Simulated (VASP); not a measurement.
# KBaCeBiO6 (F-43m) in VASP: a series of runs

The runs below take KBaCeBiO6 through single point, with PBE, PBE+U.

Everything below comes from runs of VASP 6.6.1. Logs are shortened: lines on timing, memory, paths and dates and some standing lists are left out, and cuts for length are marked.

## Step 1: The cell of the first run

Symmetry: F-43m, No. 216, cubic system. The conventional cell has a = 8.728 Å, b = 8.728 Å, c = 8.728 Å, α = 90.00°, β = 90.00°, γ = 90.00°. Within 4.1 Å of K (site symmetry -43m) lie 12 O at 3.09 Å and 4 Ce at 3.78 Å and 4 Bi at 3.78 Å. Ba (site symmetry -43m) has 12 O at 3.09 Å and 4 Ce at 3.78 Å and 4 Bi at 3.78 Å within 4.1 Å. Within 2.9 Å of Ce (site symmetry -43m) lie 6 O at 2.22 Å. Bi (site symmetry -43m) has 6 O at 2.14 Å within 2.8 Å. O (site symmetry 2mm) has 1 Bi at 2.14 Å and 1 Ce at 2.22 Å within 2.8 Å.

## Step 2: Single point, PBE

File INCAR:

```
PREC = Accurate
ENCUT = 520
EDIFF = 1E-7
ISMEAR = 0
SIGMA = 0.01
LREAL = F
LASPH = T
NELM = 80
ALGO = Normal
ISIF = 2
LWAVE = F
LCHARG = F
GGA = PE
NBANDS = 52
LUSENCCL = F
```

File KPOINTS:

```
Automatic mesh
0
Gamma
  2 2 2
```

File POSCAR:

```
KBaCeBiO6
1.0
    0.0000000000      4.3639834000      4.3639834000
    4.3639834000      0.0000000000      4.3639834000
    4.3639834000      4.3639834000      0.0000000000
K Ba Ce Bi O
1 1 1 1 6
Direct
    0.7500000000      0.7500000000      0.7500000000
    0.2500000000      0.2500000000      0.2500000000
    0.5000000000      0.5000000000      0.5000000000
    0.0000000000      0.0000000000      0.0000000000
    0.7546644600      0.2453355400      0.2453355400
    0.2453355400      0.7546644600      0.7546644600
    0.7546644600      0.7546644600      0.2453355400
    0.2453355400      0.2453355400      0.7546644600
    0.2453355400      0.7546644600      0.2453355400
    0.7546644600      0.2453355400      0.7546644600
```

Potentials or basis: VASP PAW PBE potentials, release 64 (K_sv, Ba_sv, Ce, Bi_d, O).

Launch:

```console
> cat potpaw_PBE.64/K_sv/POTCAR potpaw_PBE.64/Ba_sv/POTCAR potpaw_PBE.64/Ce/POTCAR potpaw_PBE.64/Bi_d/POTCAR potpaw_PBE.64/O/POTCAR > POTCAR
> mpirun -np 1 vasp_std > vasp.out
```

OUTCAR:

```text
PREC = Accurate
   ENCUT = 520
   EDIFF = 1E-7
   ISMEAR = 0
   LREAL = F
   LASPH = T
   NELM = 80
   ISIF = 2
   GGA = PE

 ion  position               nearest neighbor table
   1  0.750  0.750  0.750-   4 3.78   4 3.78   4 3.78   4 3.78
   2  0.250  0.250  0.250-   5 3.09   7 3.09  10 3.09   6 3.09   7 3.09   9 3.09   6 3.09   8 3.09
                            10 3.09   5 3.09   8 3.09   9 3.09   3 3.78   4 3.78   4 3.78   4 3.78
   3  0.500  0.500  0.500-   5 2.22   6 2.22   7 2.22   8 2.22   9 2.22  10 2.22   2 3.78   2 3.78
                             2 3.78   2 3.78
   4  0.000  0.000  0.000-   5 2.14   6 2.14   7 2.14   8 2.14   9 2.14  10 2.14   1 3.78   1 3.78
                             1 3.78   2 3.78   1 3.78   2 3.78   2 3.78   2 3.78
   5  0.755  0.245  0.245-   4 2.14   3 2.22   2 3.09   2 3.09
   6  0.245  0.755  0.755-   4 2.14   3 2.22   2 3.09   2 3.09
   7  0.755  0.755  0.245-   4 2.14   3 2.22   2 3.09   2 3.09
   8  0.245  0.245  0.755-   4 2.14   3 2.22   2 3.09   2 3.09
   9  0.245  0.755  0.245-   4 2.14   3 2.22   2 3.09   2 3.09
  10  0.755  0.245  0.755-   4 2.14   3 2.22   2 3.09   2 3.09

  LATTYP: Found a face centered cubic cell.
 ALAT       =     8.7279668000

  Lattice vectors:

 A1 = (   0.0000000000,   4.3639834000,   4.3639834000)
 A2 = (   4.3639834000,   0.0000000000,   4.3639834000)
 A3 = (   4.3639834000,   4.3639834000,   0.0000000000)

Analysis of symmetry for initial positions (statically):
=====================================================================
 Subroutine PRICEL returns:
 Original cell was already a primitive cell.

 Routine SETGRP: Setting up the symmetry group for a
 face centered cubic supercell.

 Subroutine GETGRP returns: Found 24 space group operations
 (whereof 24 operations were pure point group operations)
 out of a pool of 48 trial point group operations.

The static configuration has the point symmetry T_d .

Analysis of symmetry for dynamics (positions and initial velocities):
=====================================================================
 Subroutine PRICEL returns:
 Original cell was already a primitive cell.

 Routine SETGRP: Setting up the symmetry group for a
 face centered cubic supercell.

 Subroutine GETGRP returns: Found 24 space group operations
 (whereof 24 operations were pure point group operations)
 out of a pool of 48 trial point group operations.

The dynamic configuration has the point symmetry T_d .

 Subroutine INISYM returns: Found 24 space group operations
 (whereof 24 operations are pure point group operations),
 and found     1 'primitive' translations

----------------------------------------------------------------------------------------

                                     Primitive cell

  volume of cell :     166.2185

  direct lattice vectors                    reciprocal lattice vectors
     0.000000000  4.363983400  4.363983400    -0.114574221  0.114574221  0.114574221
     4.363983400  0.000000000  4.363983400     0.114574221 -0.114574221  0.114574221
     4.363983400  4.363983400  0.000000000     0.114574221  0.114574221 -0.114574221

  length of vectors
     6.171604510  6.171604510  6.171604510     0.198448373  0.198448373  0.198448373

  position of ions in fractional coordinates (direct lattice)
     0.750000000  0.750000000  0.750000000
     0.250000000  0.250000000  0.250000000
     0.500000000  0.500000000  0.500000000
     0.000000000  0.000000000  0.000000000
     0.754664460  0.245335540  0.245335540
     0.245335540  0.754664460  0.754664460
     0.754664460  0.754664460  0.245335540
     0.245335540  0.245335540  0.754664460
     0.245335540  0.754664460  0.245335540
     0.754664460  0.245335540  0.754664460

  ion indices of the primitive-cell ions
   primitive index   ion index
                 1           1
                 2           2
                 3           3
                 4           4
                 5           5
                 6           6
                 7           7
                 8           8
                 9           9
                10          10

----------------------------------------------------------------------------------------

 KPOINTS: Automatic mesh

Automatic generation of k-mesh.
 Grid dimensions read from file:
 generate k-points for:    2    2    2

 Generating k-lattice:

  Cartesian coordinates                     Fractional coordinates (reciprocal lattice)
    -0.057287111  0.057287111  0.057287111     0.500000000  0.000000000  0.000000000
     0.057287111 -0.057287111  0.057287111     0.000000000  0.500000000  0.000000000
     0.057287111  0.057287111 -0.057287111     0.000000000  0.000000000  0.500000000

  Length of vectors
     0.099224186  0.099224186  0.099224186

  Shift w.r.t. Gamma in fractional coordinates (k-lattice)
     0.000000000  0.000000000  0.000000000

 Subroutine IBZKPT returns following result:
 ===========================================

 Found      3 irreducible k-points:

 Following reciprocal coordinates:
            Coordinates               Weight
  0.000000  0.000000  0.000000      1.000000
  0.500000  0.000000  0.000000      4.000000
  0.500000  0.500000  0.000000      3.000000
   k-points           NKPTS =      3   k-points in BZ     NKDIM =      3   number of bands    NBANDS=     52
   number of dos      NEDOS =    301   number of ions     NIONS =     10
   total plane-waves  NPLWV = 110592
   dimension x,y,z NGX =    48 NGY =   48 NGZ =   48
   dimension x,y,z NGXF=    96 NGYF=   96 NGZF=   96
   ions per type =               1   1   1   1   6
   NGX,Y,Z   is equivalent  to a cutoff of  12.93, 12.93, 12.93 a.u.
   NGXF,Y,Z  is equivalent  to a cutoff of  25.86, 25.86, 25.86 a.u.
 SYSTEM =  unknown system
   PREC   = accura    normal or accurate (medium, high low for compatibility)
   ISTART =      0    job   : 0-new  1-cont  2-samecut
   ICHARG =      2    charge: 1-file 2-atom 10-const
   ISPIN  =      1    spin polarized calculation?
   LNONCOLLINEAR =      F non collinear calculations
   LSORBIT =      F    spin-orbit coupling
   LASPH  =      T    aspherical Exc in radial PAW
   ENCUT  =  520.0 eV  38.22 Ry    6.18 a.u.  11.48 11.48 11.48*2*pi/ulx,y,z
   NELM   =     80;   NELMIN=  2; NELMDL= -5     # of ELM steps
   EDIFF  = 0.1E-06   stopping-criterion for ELM
   LREAL  =      F    real-space projection
   EDIFFG = 0.1E-05   stopping-criterion for IOM
   NSW    =      0    number of steps for IOM
   IBRION =     -1    ionic relax: 0-MD 1-quasi-New 2-CG
   NFREE  =      0    steps in history (QN), initial steepest desc. (CG)
   ISIF   =      2    stress and relaxation
   ISYM   =      2    0-nonsym 1-usesym 2-fastsym
   POTIM  = 0.5000    time-step for ionic-motion
   TEBEG  =    0.0;   TEEND  =   0.0 temperature during run
   PSTRESS=    0.0 pullay stress
   NELECT =      82.0000    total number of electrons
   NUPDOWN=      -1.0000    fix difference up-down
   EMIN   =  10.00;   EMAX   =-10.00  energy-range for DOS
   EFERMI =   0.00;   METHOD = LEGACY
   ISMEAR =     0;   SIGMA  =   0.01  broadening in eV -4-tet -1-fermi 0-gaus
   EFERMI_NEDOS =   21; number of points for ismear=-14 and -15
   IALGO  =     38    algorithm
   IMIX   =      4    mixing-type and parameters
     AMIX     =   0.40;   BMIX     =  1.00
     AMIX_MAG =   1.60;   BMIX_MAG =  1.00
  volume/ion in A,a.u.               =      16.62       112.17
  Fermi-wavevector in a.u.,A,eV,Ry     =   1.293559  2.444473 22.766571  1.673296
  Thomas-Fermi vector in A             =   2.425197
   LORBIT       =      0    0 simple, 1 ext, 2 COOP (PROOUT), +10 PAW based schemes
   GGA     = PE    functional components
   LHFCALC =     F    Hartree Fock is set to
   AEXX    =    0.0000 exact exchange contribution
   IVDW    =     0    specifies the selected vdW correction
   LEPSILON=     F    determine dielectric tensor
   LRPA    =     F    only Hartree local field effects (RPA)
 non-spin polarized calculation
 Gauss-broadening in eV      SIGMA  =   0.01
  energy-cutoff  :      520.00
  volume of cell :      166.22
 maximum number of plane-waves:      4477
 NGX is ok and might be reduce to    48
   NGX = 23   NGY = 23   NGZ = 23

 number of electron      82.0000009 magnetization

 Free energy of the ion-electron system (eV)
  ---------------------------------------------------
  ext. energy  EPLUGINS =         0.00000000
  ---------------------------------------------------
  free energy    TOTEN  =       -64.40427596 eV

  energy without entropy =      -64.40427596  energy(sigma->0) =      -64.40427596

 E-fermi :   2.7009     XC(G=0): -10.0279

 val. band max:        2.6258158498   @ k =   0.0000   0.0000   0.0000
 cond. band min:       4.1680618384   @ k =   0.5000   0.5000   0.0000
 fundamental gap:      1.5422459886
 Fermi energy:         2.7008974330

 k-point     1 :       0.0000    0.0000    0.0000
  band No.  band energies     occupation
      1     -29.6595      2.00000
      2     -25.1585      2.00000
      3     -23.1102      2.00000
      4     -19.3229      2.00000
      5     -19.3229      2.00000
      6     -18.9541      2.00000
[... 44 lines left out ...]
     51       8.0197      0.00000
     52       8.0249      0.00000

 k-point     2 :       0.5000    0.0000    0.0000
  band No.  band energies     occupation
      1     -29.6587      2.00000
      2     -25.1584      2.00000
      3     -23.1094      2.00000
      4     -19.3301      2.00000
      5     -19.3301      2.00000
      6     -18.9538      2.00000
[... 44 lines left out ...]
     51       8.2956      0.00000
     52       8.4443      0.00000

 k-point     3 :       0.5000    0.5000    0.0000
  band No.  band energies     occupation
      1     -29.6585      2.00000
      2     -25.1584      2.00000
      3     -23.1090      2.00000
      4     -19.3224      2.00000
      5     -19.3203      2.00000
      6     -18.9536      2.00000
[... 44 lines left out ...]
     51       9.0806      0.00000
     52       9.4152      0.00000

------------------------ aborting loop because EDIFF is reached ----------------------------------------

  FORCE on cell =-STRESS in cart. coord.  units (eV):
  Direction    XX          YY          ZZ          XY          YZ          ZX
  --------------------------------------------------------------------------------------
  -------------------------------------------------------------------------------------
  Total       -0.2848228     -0.2848228     -0.2848228      0.0000000      0.0000000      0.0000000
  in kB       -2.7454026     -2.7454026     -2.7454026      0.0000000      0.0000000      0.0000000
  external PRESSURE =      -2.7454026 kB  Pullay stress =       0.0000000 kB

 VOLUME and BASIS-vectors are now :
 -----------------------------------------------------------------------------
  energy-cutoff  :      520.00
  volume of cell :      166.22
      direct lattice vectors                 reciprocal lattice vectors
     0.000000000  4.363983400  4.363983400    -0.114574221  0.114574221  0.114574221
     4.363983400  0.000000000  4.363983400     0.114574221 -0.114574221  0.114574221
     4.363983400  4.363983400  0.000000000     0.114574221  0.114574221 -0.114574221

 POSITION                                       TOTAL-FORCE (eV/Angst)
 -----------------------------------------------------------------------------------
      6.54598      6.54598      6.54598        -0.000000      0.000000      0.000000
      2.18199      2.18199      2.18199        -0.000000      0.000000      0.000000
      4.36398      4.36398      4.36398        -0.000000      0.000000      0.000000
      0.00000      0.00000      0.00000        -0.000000      0.000000      0.000000
      2.14128      4.36398      4.36398        -0.269124      0.000000     -0.000000
      6.58669      4.36398      4.36398         0.269124      0.000000     -0.000000
      4.36398      4.36398      6.58669        -0.000000      0.000000      0.269124
      4.36398      4.36398      2.14128        -0.000000      0.000000     -0.269124
      4.36398      2.14128      4.36398        -0.000000     -0.269124     -0.000000
      4.36398      6.58669      4.36398        -0.000000      0.269124     -0.000000
 -----------------------------------------------------------------------------------
    total drift:                                0.000000      0.000000      0.000000

  FREE ENERGIE OF THE ION-ELECTRON SYSTEM (eV)
  ---------------------------------------------------
  free  energy   TOTEN  =       -64.4042759638 eV

  energy  without entropy=      -64.4042759638  energy(sigma->0) =      -64.40427596
```

Run time: 47 s. Hardware: 1 × NVIDIA H100 80GB with 1 thread of AMD EPYC 7R13 (Zen 3), shared host; peak memory 1.3 GiB.

What came out:

| Item | Value |
| --- | --- |
| Free energy | -64.4043 eV |
| Pressure | -0.3 GPa |
| Largest force | 0.269 eV/Å |
| Band gap on the k mesh | 1.54 eV (least direct gap 1.58 eV) |

Forces on the atoms (eV/Å):
```
K    0.000  0.000  0.000
Ba   0.000  0.000  0.000
Ce   0.000  0.000  0.000
Bi   0.000  0.000  0.000
O   -0.269  0.000  0.000
O    0.269  0.000  0.000
O    0.000  0.000  0.269
O    0.000  0.000 -0.269
O    0.000 -0.269  0.000
O    0.000  0.269  0.000
```

Caveat: the k points lie up to 0.62 Å⁻¹ apart; spin-orbit coupling is left out, which moves the levels of the heavy elements; semilocal functionals describe open f shells poorly, which spoils levels, moments and volumes. A k mesh can miss the band edges.

## Step 3: Single point, PBE+U

File INCAR:

```
SYSTEM = KBaCeBiO6
  PREC = Accurate
  ENCUT = 520
  EDIFF = 1E-7
  ISMEAR = 0
  SIGMA = 0.01
  LREAL = .FALSE.
  LASPH = .TRUE.
  NELM = 150
  ALGO = Normal
  ISIF = 2
  LWAVE = .FALSE.
  LCHARG = .TRUE.
  LMAXMIX = 6
  LDAU = .TRUE.
  LDAUTYPE = 2
  LDAUL = -1 -1 3 -1 -1
  LDAUU = 0 0 4 0 0
  LDAUJ = 0 0 0 0 0
  LDAUPRINT = 1
  GGA = PE
  LELF = .TRUE.
  LVHAR = .TRUE.
  NBANDS = 52
  LUSENCCL = .FALSE.
```

File KPOINTS:

```
regular mesh
0
G
  2 2 2
  0 0 0
```

POSCAR is that of step 2.

Potentials or basis: VASP PAW PBE potentials, release 64 (K_sv, Ba_sv, Ce, Bi_d, O).

Launch:

```console
> cat potpaw_PBE.64/K_sv/POTCAR potpaw_PBE.64/Ba_sv/POTCAR potpaw_PBE.64/Ce/POTCAR potpaw_PBE.64/Bi_d/POTCAR potpaw_PBE.64/O/POTCAR > POTCAR
> mpirun -np 1 vasp_std > vasp.out
```

Run time: 41 s. Hardware: 1 × NVIDIA H100 80GB with 1 thread of AMD EPYC 7R13 (Zen 3), shared host; peak memory 1.3 GiB.

Results (log left out):

```
Free energy            : -62.6800 eV
Pressure               : 0.7 GPa
Largest force          : 0.513 eV/Å
Band gap on the k mesh : 1.46 eV (least direct gap 1.50 eV)
```

Forces on the atoms (eV/Å):
```
K    0.000  0.000  0.000
Ba   0.000  0.000  0.000
Ce   0.000  0.000  0.000
Bi   0.000  0.000  0.000
O   -0.513  0.000  0.000
O    0.513  0.000  0.000
O    0.000  0.000  0.513
O    0.000  0.000 -0.513
O    0.000 -0.513  0.000
O    0.000  0.513  0.000
```

Levels at points of the mesh, in eV from the valence-band top:
| k point | band 38 | band 39 | band 40 | band 41 | band 42 | band 43 | band 44 | band 45 |
| --- | --- | --- | --- | --- | --- | --- | --- | --- |
| (0.00, 0.00, 0.00) | -0.89 | 0.00 | 0.00 | 0.00 | 2.09 | 2.79 | 2.90 | 2.90 |
| (0.50, 0.00, 0.00) | -0.62 | -0.37 | -0.34 | -0.34 | 2.03 | 2.79 | 2.87 | 2.87 |
| (0.50, 0.50, 0.00) | -0.96 | -0.79 | -0.79 | -0.04 | 1.46 | 2.76 | 2.80 | 2.81 |

Eigenvalues of the final occupation matrices:
```
    site  spin  trace                         eigenvalues
site 3 f     1   0.42  0.00 0.04 0.04 0.04 0.10 0.10 0.10
site 3 f     2   0.42  0.00 0.04 0.04 0.04 0.10 0.10 0.10
```

Caveat: the k points lie up to 0.62 Å⁻¹ apart; spin-orbit coupling is left out, which moves the levels of the heavy elements.

## Step 4: Single point, PBE+U

File INCAR:

```
ALGO = Normal ; EDIFF = 1E-7
ENCUT = 520 ; GGA = PE
ISIF = 2 ; ISMEAR = 0
LASPH = T ; LCHARG = T
LDAU = T ; LDAUJ = 0 0 0 0 0
LDAUL = -1 -1 3 -1 -1 ; LDAUPRINT = 1
LDAUTYPE = 2 ; LDAUU = 0 0 8 0 0
LELF = T ; LMAXMIX = 6
LREAL = F ; LUSENCCL = F
LVHAR = T ; LWAVE = F
NBANDS = 52 ; NELM = 150
PREC = Accurate ; SIGMA = 0.01
```

File KPOINTS:

```
k-points
0
Gamma
  2 2 2
```

POSCAR is that of step 3.

Launch:

```console
> cat potpaw_PBE.64/K_sv/POTCAR potpaw_PBE.64/Ba_sv/POTCAR potpaw_PBE.64/Ce/POTCAR potpaw_PBE.64/Bi_d/POTCAR potpaw_PBE.64/O/POTCAR > POTCAR
> mpirun -np 1 vasp_std > vasp.out
```

Wall time 37 s (1 × NVIDIA H100 80GB with 1 thread of AMD EPYC 7R13 (Zen 3), shared host); peak memory 1.3 GiB.

The run converged. Its results:

- Free energy: -61.2942 eV
- Pressure: 1.7 GPa
- Largest force: 0.755 eV/Å
- Band gap on the k mesh: 1.38 eV (least direct gap 1.42 eV)

Forces on the atoms (eV/Å):
```
K    0.000  0.000  0.000
Ba   0.000  0.000  0.000
Ce   0.000  0.000  0.000
Bi   0.000  0.000  0.000
O   -0.755  0.000  0.000
O    0.755  0.000  0.000
O    0.000  0.000  0.755
O    0.000  0.000 -0.755
O    0.000 -0.755  0.000
O    0.000  0.755  0.000
```

Levels at points of the mesh, in eV from the valence-band top:
```
           k point  band 38  band 39  band 40  band 41  band 42  band 43  band 44  band 45
(0.00, 0.00, 0.00)    -0.83     0.00     0.00     0.00     2.05     3.41     3.41     3.41
(0.50, 0.00, 0.00)    -0.58    -0.38    -0.38    -0.35     2.31     3.47     3.47     3.51
(0.50, 0.50, 0.00)    -0.99    -0.79    -0.79    -0.04     1.38     3.20     3.32     3.32
```

Eigenvalues of the final occupation matrices:
```tsv
site	spin	trace	eigenvalues
site 3 f	1	0.33	0.00 0.03 0.03 0.03 0.08 0.08 0.08
site 3 f	2	0.33	0.00 0.03 0.03 0.03 0.08 0.08 0.08
```

Caveat: the k points lie up to 0.62 Å⁻¹ apart; spin-orbit coupling is left out, which moves the levels of the heavy elements.

## Step 5: Overview

```tsv
level	U	gap on the mesh (eV)	pressure (GPa)	largest force (eV/Å)
PBE	-	1.54	-0.3	0.27
PBE+U	Ce f U = 4.0 eV	1.46	0.7	0.51
PBE+U	Ce f U = 8.0 eV	1.38	1.7	0.75
```

Alike in all rows: task single point; potentials or basis VASP PAW PBE potentials, release 64 (K_sv, Ba_sv, Ce, Bi_d, O); no spin polarisation; cell as given; k mesh 2 × 2 × 2; cutoff (eV) 520; smearing gaussian 0.01 eV.

Caveats: all runs use coarse meshes; spin-orbit coupling is left out, which moves the levels of the heavy elements; semilocal functionals describe open f shells poorly, which spoils levels, moments and volumes (at least some runs).

Total energies depend on the potentials used, so only differences within one code and one set of settings carry meaning.
